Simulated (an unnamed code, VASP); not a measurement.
**TaC in two plane-wave programs**

One calculation is typed for both programs; each brings its own data sets. How far apart do they land? The cell is taken from a series of runs on this material, whose earlier steps may have relaxed, scaled, displaced or heated it; both programs get it as it stands.

Program: the unnamed code. Level of theory: plane waves, with VASP 6.6.1 beside it; PBEsol. Results are calculated unless marked as measured.

## Step 1: The structure

It takes space group R-3m (No. 166, trigonal). Conventional cell: a = 3.045 Å, b = 3.045 Å, c = 7.861 Å, α = 90.00°, β = 90.00°, γ = 120.00°. C has 6 Ta at 2.19 Å nearest. Nearest to Ta lie 6 C at 2.19 Å. Farther neighbours are not listed.

## Step 2: VASP: zone-centre phonons, PBEsol

Second derivatives magnify differences that forces hide, and they need a tight electronic threshold.

Lines of VASP's logs that name or quote its potential files are left out.

Input file INCAR:

```
SYSTEM = TaC
PREC = Accurate
ENCUT = 600
EDIFF = 1E-08
NELM = 120
ISMEAR = 1
SIGMA = 0.2
LREAL = .FALSE.
ALGO = Normal
GGA = PS
NBANDS = 13
LASPH = .TRUE.
LORBIT = 11
LWAVE = .FALSE.
LCHARG = .FALSE.
ISIF = 2
IBRION = 8
GGA_COMPAT = .FALSE.
KPAR = 2
```

Input file POSCAR:

```
TaC
1.0
    0.0773239796      2.2304925488      2.2304925488
    2.2304925488      0.0773239796      2.2304925488
    2.2304925488      2.2304925488      0.0773239796
C Ta
1 1
Direct
    0.5000000000      0.5000000000      0.5000000000
    0.0000000000      0.0000000000      0.0000000000
```

Input file KPOINTS:

```
Automatic mesh
0
Gamma
16 16 16
0 0 0
```

PAW data sets: C and Ta_pv (PBE family, release 64).

Command:

```sh
$ mpirun -np 2 vasp_std
```

Numbers of over 12 decimals in the logs are rounded to 6 here.

Output:

```text
[banner, memory and clock lines left out]
running    2 mpi-ranks, on    1 nodes
 distrk:  each k-point on    1 cores,    2 groups
 distr:  one band on    1 cores,    1 groups

 POSCAR found type information on POSCAR C Ta
 POSCAR found :  2 types and       2 ions
|                                                                             |
|               ----> ADVICE to this user running VASP <----                  |
|                                                                             |
|     You enforced a specific xc type in the INCAR file but a different       |
|     [... a line on the potential file left out ...]
|     I HOPE YOU KNOW WHAT YOU ARE DOING!                                     |
|                                                                             |

 LDA part: xc-table for (Slater+PW92), standard interpolation
 POSCAR, INCAR and KPOINTS ok, starting setup
 FFT: planning ... GRIDC
 FFT: planning ... GRID_SOFT
 FFT: planning ... GRID
 WAVECAR not read
 entering main loop
       N       E                     dE             d eps       ncg     rms          rms(c)
DAV:   1     0.875408584905E+02    0.87541E+02   -0.87040E+03 10842   0.127E+03
DAV:   2    -0.236703318911E+02   -0.11121E+03   -0.10621E+03 13005   0.321E+02
DAV:   3    -0.266556165279E+02   -0.29853E+01   -0.29490E+01 13311   0.467E+01
DAV:   4    -0.266767373965E+02   -0.21121E-01   -0.21103E-01 11992   0.417E+00
DAV:   5    -0.266768669211E+02   -0.12952E-03   -0.12952E-03 13272   0.304E-01    0.272E+01
DAV:   6    -0.235007351415E+02    0.31761E+01   -0.80428E+00 12669   0.262E+01    0.104E+01
DAV:   7    -0.234661373542E+02    0.34598E-01   -0.40214E-01 12517   0.499E+00    0.652E+00
DAV:   8    -0.234380533210E+02    0.28084E-01   -0.87919E-02 12962   0.222E+00    0.112E+00
DAV:   9    -0.234335650322E+02    0.44883E-02   -0.11988E-02 12652   0.707E-01    0.110E-01
DAV:  10    -0.234335390844E+02    0.25948E-04   -0.66237E-04 13273   0.317E-01    0.420E-02
DAV:  11    -0.234335076468E+02    0.31438E-04   -0.56579E-05 12995   0.766E-02    0.885E-03
DAV:  12    -0.234335073723E+02    0.27446E-06   -0.75845E-06 13047   0.247E-02    0.333E-03
DAV:  13    -0.234335070296E+02    0.34274E-06   -0.27908E-07 13226   0.481E-03    0.264E-03
DAV:  14    -0.234335070080E+02    0.21606E-07   -0.50699E-08 12752   0.186E-03    0.241E-04
DAV:  15    -0.234335070138E+02   -0.58601E-08   -0.18622E-09  5881   0.417E-04
   1 F= -.23433507E+02 E0= -.23433703E+02  d E =0.587623E-03
 Linear response reoptimize wavefunctions to high precision
DAV:   1    -0.234335070134E+02    0.42292E-09   -0.22564E-10  6991   0.151E-04
DAV:   2    -0.234335070134E+02    0.59117E-11   -0.15212E-11  5561   0.353E-05
 Linear response DOF=           2
 Linear response progress:
  Degree of freedom:   1/  2
       N       E                     dE             d eps       ncg     rms          rms(c)
RMM:   1    -0.125549083454E+00   -0.12555E+00    0.28042E-02 63463   0.218E+00
RMM:   2    -0.120639145722E+00    0.49099E-02   -0.34968E-03 49506   0.414E-01    0.156E-01
RMM:   3    -0.120947515801E+00   -0.30837E-03   -0.88715E-04 43844   0.188E-01    0.734E-02
RMM:   4    -0.121841650112E+00   -0.89413E-03   -0.47147E-04 46376   0.131E-01    0.169E-02
RMM:   5    -0.121880660669E+00   -0.39011E-04   -0.18888E-05 51483   0.338E-02    0.350E-03
RMM:   6    -0.121894200906E+00   -0.13540E-04   -0.15042E-06 52171   0.774E-03    0.129E-03
RMM:   7    -0.121885610914E+00    0.85900E-05   -0.16773E-07 53101   0.236E-03    0.228E-04
RMM:   8    -0.121887954511E+00   -0.23436E-05   -0.38732E-08 54086   0.764E-04    0.115E-04
RMM:   9    -0.121886720985E+00    0.12335E-05   -0.53955E-09 52837   0.290E-04    0.148E-05
RMM:  10    -0.121886692308E+00    0.28677E-07   -0.62301E-09 59538   0.921E-05    0.772E-06
RMM:  11    -0.121886764166E+00   -0.71859E-07   -0.48035E-09 55416   0.298E-05    0.267E-06
RMM:  12    -0.121886791466E+00   -0.27300E-07    0.10620E-09 55126   0.118E-05    0.917E-07
RMM:  13    -0.121886782613E+00    0.88533E-08   -0.60904E-10 43944   0.440E-06    0.554E-07
 first order change of Fermi-energy  -0.23620E-04
 force on displaced ion       1 direction 1 : -15.168   0.177   0.177
 Linear response progress:
  Degree of freedom:   2/  2
       N       E                     dE             d eps       ncg     rms          rms(c)
RMM:   1    -0.139594148510E+00   -0.13959E+00    0.10864E+01 29195   0.265E+01
RMM:   2    -0.169008597535E+00   -0.29414E-01   -0.26925E-02 44265   0.158E+00    0.122E-01
RMM:   3    -0.168047773188E+00    0.96082E-03   -0.20537E-03 53726   0.349E-01    0.604E-02
RMM:   4    -0.167272365149E+00    0.77541E-03   -0.26943E-04 57531   0.129E-01    0.203E-02
RMM:   5    -0.167033698605E+00    0.23867E-03   -0.25028E-05 58572   0.296E-02    0.488E-03
RMM:   6    -0.167016754782E+00    0.16944E-04   -0.22998E-06 56138   0.102E-02    0.100E-03
RMM:   7    -0.167014041752E+00    0.27130E-05   -0.92991E-07 59673   0.331E-03    0.346E-04
RMM:   8    -0.167014789281E+00   -0.74753E-06   -0.84055E-07 58988   0.136E-03    0.110E-04
RMM:   9    -0.167015991628E+00   -0.12023E-05   -0.47640E-07 56279   0.646E-04    0.319E-05
RMM:  10    -0.167016259919E+00   -0.26829E-06   -0.32856E-07 59752   0.326E-04    0.149E-05
RMM:  11    -0.167016426138E+00   -0.16622E-06   -0.16924E-07 61406   0.173E-04    0.241E-06
RMM:  12    -0.167016412175E+00    0.13964E-07   -0.10758E-07 60327   0.941E-05    0.214E-06
RMM:  13    -0.167016399518E+00    0.12657E-07   -0.66581E-08 53592   0.553E-05    0.389E-06
RMM:  14    -0.167016393380E+00    0.61382E-08   -0.39582E-08 42896   0.337E-05    0.483E-06
 first order change of Fermi-energy   0.27853E-03
 force on displaced ion       2 direction 1 : -15.176   0.178   0.178
 Linear response finished
```

Hardware: 2 MPI ranks of Intel Xeon Platinum 8375C at 2.90GHz (Ice Lake), shared host.

OUTCAR, selected parts (step 2):

```text
ion  position               nearest neighbor table
   1  0.500  0.500  0.500-   2 2.19   2 2.19   2 2.19   2 2.19   2 2.19   2 2.19
   2  0.000  0.000  0.000-   1 2.19   1 2.19   1 2.19   1 2.19   1 2.19   1 2.19

  LATTYP: Found a trigonal (rhomboedric) cell.
 ALAT       =     3.1553403966
 COS(alpha) =     0.5343456890

 Subroutine GETGRP returns: Found 12 space group operations
 (whereof 12 operations were pure point group operations)

The static configuration has the point symmetry D_3d.

 Found    417 irreducible k-points:

   k-points           NKPTS =    417   k-points in BZ     NKDIM =    417   number of bands    NBANDS=     13

   dimension x,y,z NGX =    28 NGY =   28 NGZ =   28
   dimension x,y,z NGXF=    56 NGYF=   56 NGZF=   56

   ENCUT  =  600.0 eV  44.10 Ry    6.64 a.u.   6.30  6.30  6.30*2*pi/ulx,y,z

   NELECT =      15.0000    total number of electrons

 k-points in reciprocal lattice and weights: Automatic mesh
   0.00000000  0.00000000  0.00000000       0.000
   0.06250000  0.00000000 -0.00000000       0.001
   0.12500000  0.00000000 -0.00000000       0.001
   0.18750000 -0.00000000 -0.00000000       0.001
   0.25000000  0.00000000 -0.00000000       0.001
   0.31250000  0.00000000 -0.00000000       0.001
   0.37500000 -0.00000000 -0.00000000       0.001
   0.43750000  0.00000000  0.00000000       0.001
   0.50000000  0.00000000 -0.00000000       0.001
[...]
-0.43750000  0.50000000  0.43750000       0.001
   0.50000000  0.50000000  0.50000000       0.000

 average (electrostatic) potential at core
       1 -46.3963       2 -34.3335

  Total        2.0631606      2.0631606      2.0631606     -0.9682112     -0.9682112     -0.9682112
  in kB      157.1062549    157.1062549    157.1062549    -73.7276781    -73.7276781    -73.7276781
  external PRESSURE =     157.1062549 kB  Pullay stress =       0.0000000 kB

  energy-cutoff  :      600.00
  volume of cell :       21.04
      direct lattice vectors                 reciprocal lattice vectors
     0.077323980  2.230492549  2.230492549    -0.236172419  0.228259402  0.228259402
     2.230492549  0.077323980  2.230492549     0.228259402 -0.236172419  0.228259402
     2.230492549  2.230492549  0.077323980     0.228259402  0.228259402 -0.236172419

 POSITION                                       TOTAL-FORCE (eV/Angst)
 -----------------------------------------------------------------------------------
      2.26915      2.26915      2.26915        -0.000000     -0.000000     -0.000000
      0.00000      0.00000      0.00000         0.000000      0.000000      0.000000
 -----------------------------------------------------------------------------------
    total drift:                                0.000000      0.000000      0.000000

 Eigenvectors and eigenvalues of the dynamical matrix
 ----------------------------------------------------

   1 f  =   18.247595 THz   114.653020 2PiTHz  608.674247 cm-1    75.465955 meV
             X         Y         Z           dx          dy          dz
      2.269155  2.269155  2.269155    -0.208966   -0.555903    0.764869
      0.000000  0.000000  0.000000     0.053854    0.143266   -0.197120

   2 f  =   18.247595 THz   114.653020 2PiTHz  608.674247 cm-1    75.465955 meV
             X         Y         Z           dx          dy          dz
      2.269155  2.269155  2.269155    -0.762548    0.562243    0.200304
      0.000000  0.000000  0.000000     0.196521   -0.144900   -0.051622

   3 f  =   17.929780 THz   112.656131 2PiTHz  598.073088 cm-1    74.151579 meV
             X         Y         Z           dx          dy          dz
      2.269155  2.269155  2.269155     0.559085    0.559085    0.559085
      0.000000  0.000000  0.000000    -0.144073   -0.144073   -0.144073

   4 f/i=    0.000924 THz     0.005804 2PiTHz    0.030813 cm-1     0.003820 meV
             X         Y         Z           dx          dy          dz
      2.269155  2.269155  2.269155     0.144073    0.144073    0.144073
      0.000000  0.000000  0.000000     0.559085    0.559085    0.559085

   5 f/i=    0.001323 THz     0.008310 2PiTHz    0.044117 cm-1     0.005470 meV
             X         Y         Z           dx          dy          dz
      2.269155  2.269155  2.269155    -0.197069    0.053662    0.143407
      0.000000  0.000000  0.000000    -0.764673    0.208222    0.556451

   6 f/i=    0.001323 THz     0.008310 2PiTHz    0.044117 cm-1     0.005470 meV
             X         Y         Z           dx          dy          dz
      2.269155  2.269155  2.269155    -0.051814    0.196574   -0.144760
      0.000000  0.000000  0.000000    -0.201050    0.762751   -0.561701

 ELASTIC MODULI CONTR FROM IONIC RELAXATION (kBar)
 Direction    XX          YY          ZZ          XY          YZ          ZX
 --------------------------------------------------------------------------------
 XX           0.0000      0.0000      0.0000      0.0000      0.0000      0.0000
 YY           0.0000      0.0000      0.0000      0.0000      0.0000      0.0000
 ZZ           0.0000      0.0000      0.0000      0.0000      0.0000      0.0000
 XY           0.0000      0.0000      0.0000      0.0000      0.0000      0.0000
 YZ           0.0000      0.0000      0.0000      0.0000      0.0000      0.0000
 ZX           0.0000      0.0000      0.0000      0.0000      0.0000      0.0000
 --------------------------------------------------------------------------------
```

## Step 3: unnamed code: zone-centre phonons, PBEsol

The unnamed code runs on its PAW soft_1 files.

The same cell, functional, mesh and smearing now go to the unnamed code, which takes its cutoff from its data sets.

Input file input.yaml:

```yaml
crystal:
  lattice:
    - [0.0773239796, 2.2304925488, 2.2304925488]
    - [2.2304925488, 0.0773239796, 2.2304925488]
    - [2.2304925488, 2.2304925488, 0.0773239796]
  atoms:
    - { symbol: C, position: [0.5, 0.5, 0.5] }
    - { symbol: Ta, position: [0.0, 0.0, 0.0] }
kpoints:
  mp_grid: { grid: [16, 16, 16] }
hamiltonian:
  xc: pbesol
  pseudopotentials: { kind: paw, paw: { folder: soft_1 }, xc_functional: pbe }
scf:
  occupations: { method: methfessel_paxton, width: 0.2 }
output:
  eigenvalues: true
phonons:
  method: dfpt
```

Command:

```sh
$ dft run input.yaml --threads 4 --pin off --max-ram 10240MiB --backend cpu --events-out ev --progress --plain --runs-dir out
```

Output:

```text
Engine: dft, aarch64-unknown-linux-gnu
Pseudopotentials: kind: paw
Pseudopotential: C, paw, valence charge 4, recommended cutoff 420 eV (normal), soft_1/C.paw
Pseudopotential: Ta, paw, valence charge 13, recommended cutoff 420 eV (normal), soft_1/Ta.paw
Functional definition: PBEsol
  exchange = pbesol_x
  correlation = pbesol_c
Crystal: 2 atoms, lattice volume = 21.040 Å³
Basis set: ecut = 420 eV, 411 PW (Γ), exchange–correlation on 48×48×48 points (8 copies of the dense FFT grid, shifted against one another)
Bands: 13, of which v1, the nominal top of the filled ones, is band 9 counted from 1 (8 counted from 0)
Symmetry: 12 space group operations
k-points: 1098 of 4096 (irreducible under 2 space group operations, time reversal used)
Non-local potential: C, projectors of the file, l = 0: 2, l = 1: 2, l = 2: 1
Non-local potential: Ta, projectors of the file, l = 0: 3, l = 1: 2, l = 2: 2, l = 3: 1
PAW form: soft (Blöchl's): semilocal exchange-correlation on the pseudo side does not see the compensation charge
PAW frozen core: C, regenerated for the run's functional, and the local potential with it (the file was generated under x = pbe(κ = 0.804, μ = 0.219515), c = pbe(β = 0.066725))
PAW frozen core: Ta, regenerated for the run's functional, and the local potential with it (the file was generated under x = pbe(κ = 0.804, μ = 0.219515), c = pbe(β = 0.066725))
PAW one-centre angular grid: C, 110 points (default); XC on 64 Gauss nodes
PAW one-centre angular grid: Ta, 590 points (default); XC on 64 Gauss nodes
Initial density: superposition of atomic densities (chi_scale 0.1, normalization cell, long waves kept (reshape's long-wave potential 0.00 eV rms))
Initial wavefunctions: pseudopotential atomic-orbital guess
Functional: x = pbesol(κ = 0.804, μ = 0.123457), c = pbesol(β = 0.046)
SCF iter   1: F=—  HF=-10056.249705 eV  |F-HF|=—  |Δ(HF+E_count)|=         —  Δρ=1.08e-1  dr2=3.34e0  ethr=3.10e-3  ⟨swp⟩=5.0  Hψ=153333  notcnv=0
automatic band count: the SCF goes on with 17 bands, as 13 were too few: they end inside the smearing window of the response
preconditioner: auto → none  [metal: Δε(μ)=0.022 eV  Ē_g=15.806 eV  σ=0.200 eV  W_gap=0.09  n_scr=8 (ndim 8)  ℏωp=24.3 eV  f_vac=0.000  D(μ)=0.60/eV (n_scr^D=0)  sad-step TF]
SCF iter   2: F=—  HF=-10055.880108 eV  |F-HF|=—  |Δ(HF+E_count)|=   3.70e-1  S|Δr|=    0.00e0  Δρ=8.10e-2  dr2=1.90e0  ethr=3.10e-3  ⟨swp⟩=1.5  Hψ=28172  notcnv=0  defer=629
SCF iter   3: F=—  HF=-10055.403765 eV  |F-HF|=—  |Δ(HF+E_count)|=   4.76e-1  S|Δr|=    0.00e0  Δρ=2.00e-2  dr2=1.12e-1  ethr=3.10e-3  ⟨swp⟩=2.1  Hψ=26100  notcnv=0  defer=629
SCF iter   4: F=—  HF=-10055.374544 eV  |F-HF|=—  |Δ(HF+E_count)|=   2.92e-2  S|Δr|=    0.00e0  Δρ=7.54e-4  dr2=5.32e-5  ethr=6.58e-4  ⟨swp⟩=1.1  Hψ=26824  notcnv=0  defer=2868
SCF iter   5: F=—  HF=-10055.374604 eV  |F-HF|=—  |Δ(HF+E_count)|=   6.02e-5  S|Δr|=    0.00e0  Δρ=1.18e-4  dr2=1.09e-6  ethr=3.13e-7  ⟨swp⟩=2.2  Hψ=22479  notcnv=0  defer=2920
SCF iter   6: F=—  HF=-10055.374605 eV  |F-HF|=—  |Δ(HF+E_count)|=   2.82e-7  S|Δr|=    0.00e0  Δρ=1.98e-5  dr2=3.20e-8  ethr=6.39e-9  ⟨swp⟩=2.1  Hψ=23611  notcnv=0  defer=3067
SCF iter   7: F=—  HF=-10055.374605 eV  |F-HF|=—  |Δ(HF+E_count)|=   3.20e-9  S|Δr|=    0.00e0  Δρ=2.99e-6  dr2=1.27e-9  ethr=1.89e-10  ⟨swp⟩=2.0  Hψ=23595  notcnv=0  defer=3067
SCF iter   8: F=—  HF=-10055.374605 eV  |F-HF|=—  |Δ(HF+E_count)|=  7.46e-11  S|Δr|=    0.00e0  Δρ=3.43e-7  dr2=1.19e-11  ethr=7.45e-12  ⟨swp⟩=2.0  Hψ=18771  notcnv=0  defer=3067
SCF iter   9: F=-10055.374605 eV  HF=-10055.374605 eV  |F-HF|=5.46e-12  |Δ(HF+E_count)|=  5.46e-12  S|Δr|=    0.00e0  Δρ=6.40e-8  dr2=4.99e-13  ethr=1.00e-12  ⟨swp⟩=10.4  Hψ=84555  notcnv=0
SCF 1 converged in 9 iterations: F = -10055.374605 eV  dr2 = 4.99e-13
  greatest PAW one-centre occupation: 0.999 electrons in one spin orbital (limit 2), on the Ta atom at site 1 (counted from 0), in its partial waves of l = 0
DFPT response loops at Γ: preconditioner auto → Kerker (q_TF=auto, 2.633 Å⁻¹) (partly filled bands, converged f_vac=0.000); β = 1.00, the filter's whole step (`scf.mixing.beta` (0.50) is not read by the response loops under this deck's `scf.mixing.preconditioner`; to damp them name `kerker` or `kerker_dos`, under which they read `scf.mixing.beta`, and type it under 1.00, their step now; both keys bind the ground state too); Broyden in place of MSR1
SCF converged after 9 iterations
Stability not checked: this state was not tested for a lower state beside it, because cold or Methfessel-Paxton smearing, or corrected tetrahedra, fill the levels in a way that the test cannot read (fill_not_monotonic; see scf.lower_state_search)
Free energy (F): -10055.374605 eV
Harris-Foulkes:  -10055.374605 eV  (|F-HF|=5.46e-12)
Internal energy: -10055.375315 eV  (E = F + TS)
E sigma→0 (E₀):  -10055.374782 eV
Entropy (-TS):   0.000711 eV (0.355 meV/atom)
Fermi energy:    20.811158 eV
Step filling:    the computed levels leave a gap of 0.0000 eV = 0.0 smearing widths at the electron count; against every level under it full and every level over it empty, smearing changes F+E_penalty+E_count by +0.169 meV and its σ→0 estimate by -8.22e-3 meV
--- Per-component energies (eV) ---
  E_band       = -50.220865
  E_kinetic    = 484.056820
  E_local      = -517.089536  (includes V_loc(G=0)·N_el)
  E_nonlocal   = 15.343122
  E_hartree    = 187.624990
  E_xc         = -368.161491
  E_vxc        = -294.715155  (∫ρ·V_xc dr)
  E_paw        = -8277.698276  (= ΣΔE_a)
  E_vpaw       = -113.066197  (= ΣTr[D̂ρ^β])
  E_aug_tail   = 0.000113  (compensation charges beyond the density's cutoff)
  E_ewald      = -1579.685871
  E_core_change = 0.234813  (= ΣΔE_core)
  E_smearing   = 0.000711  (= −TS)
  E_closure    = 0.000000  (closes the sum)
  Σ components = -10055.374605   (vs F -10055.374605, Δ=0.00e0)
--- Band table (eV; the first three rows and the last of 1098) ---
  k-point 0: bands = [... 5 lower, 18.8367, 19.6463, 19.6463, 20.0697, 20.5107, 20.5107, 21.6074, 21.6074, ... 4 higher]
  k-point 1: bands = [... 5 lower, 18.6879, 18.9670, 19.4502, 19.7232, 20.0192, 20.8080, 22.4571, 22.5348, ... 4 higher]
  k-point 2: bands = [... 5 lower, 17.8912, 17.9370, 18.4982, 19.7415, 20.2530, 21.1988, 23.8915, 23.9616, ... 4 higher]
  k-point 1097: bands = [... 5 lower, 11.6889, 15.4634, 15.4634, 23.5125, 23.5125, 24.5029, 26.6576, 31.0486, ... 4 higher]
--- Phonons (Γ-DFPT): 2 representative perturbations + reference, on 1098 of 4096 k-points (Σ response iterations 6) ---
  k mesh reduced under 2 symmetry operations, with k and −k counted as one. Each operation leaves every solved perturbation unchanged. A smaller set is not used because it would not reduce the number of displacements times k-points to solve
  ASR residual: 4.712e-5 → 0.000e0 eV/Å²; symmetrization residual: 1.588e-7 eV/Å²
  ASR residual per site (eV/Å²): 4.71e-5 2.46e-5
  Γ frequencies (cm⁻¹): 0.00 0.00 0.00 596.89 607.85 607.85
  non-analytic LO–TO correction: not included (Born effective charges unavailable; polar crystals: no LO–TO splitting at Γ)
```

It took 27 s on 4 threads of Arm Neoverse V1, shared host; peak memory 1.2 GiB.

## Step 4: Side by side

Known differences besides the potentials themselves: the data sets hold 17 valence electrons in the unnamed code (on its PAW soft_1 files) and 15 in VASP; the cutoff is 420 eV in the unnamed code and 600 eV in VASP; the unnamed code makes its cores anew for this functional, VASP keeps those of its PBE data sets. Total energies have different zeros and are not compared.

Compared:

```csv
quantity,unnamed code,VASP,difference
optical mode 1 (cm⁻¹),596.9,598.1,-0.20 %
optical mode 2 to 3 (cm⁻¹),607.9,608.7,-0.14 %
```

Modes are paired by rising frequency, not by their patterns, so a pair may set unlike modes beside each other; they are those without the splitting of longitudinal modes.

## Step 5: What came out

```
r.m.s. difference of the optical zone-centre modes, each program's sorted by frequency (zone-centre phonons, PBEsol) : 0.96 cm⁻¹
```

The r.m.s. difference of the optical zone-centre modes, each program's sorted by frequency is 0.96 cm⁻¹ (zone-centre phonons, PBEsol). The data sets hold unlike numbers of valence electrons (17 in the unnamed code and 15 in VASP), so part of the differences may come from the potentials. How closely two codes agree says nothing of how well the functional describes the real material.

[Lines on the potential files, build, host, timing and source positions are cut from VASP's logs without a mark.]

[Logs are printed without paths, hosts, clocks, repeated set-up lines and the standing remarks that a program may print on its own settings, such as how far it seeks lower states.]

[Hosts, paths, dates, database ids (printed as entryN), source tags and the programs' standing remarks are cut or masked in the printed files.]

[VASP runs that did not converge can be left out without a line of their own.]
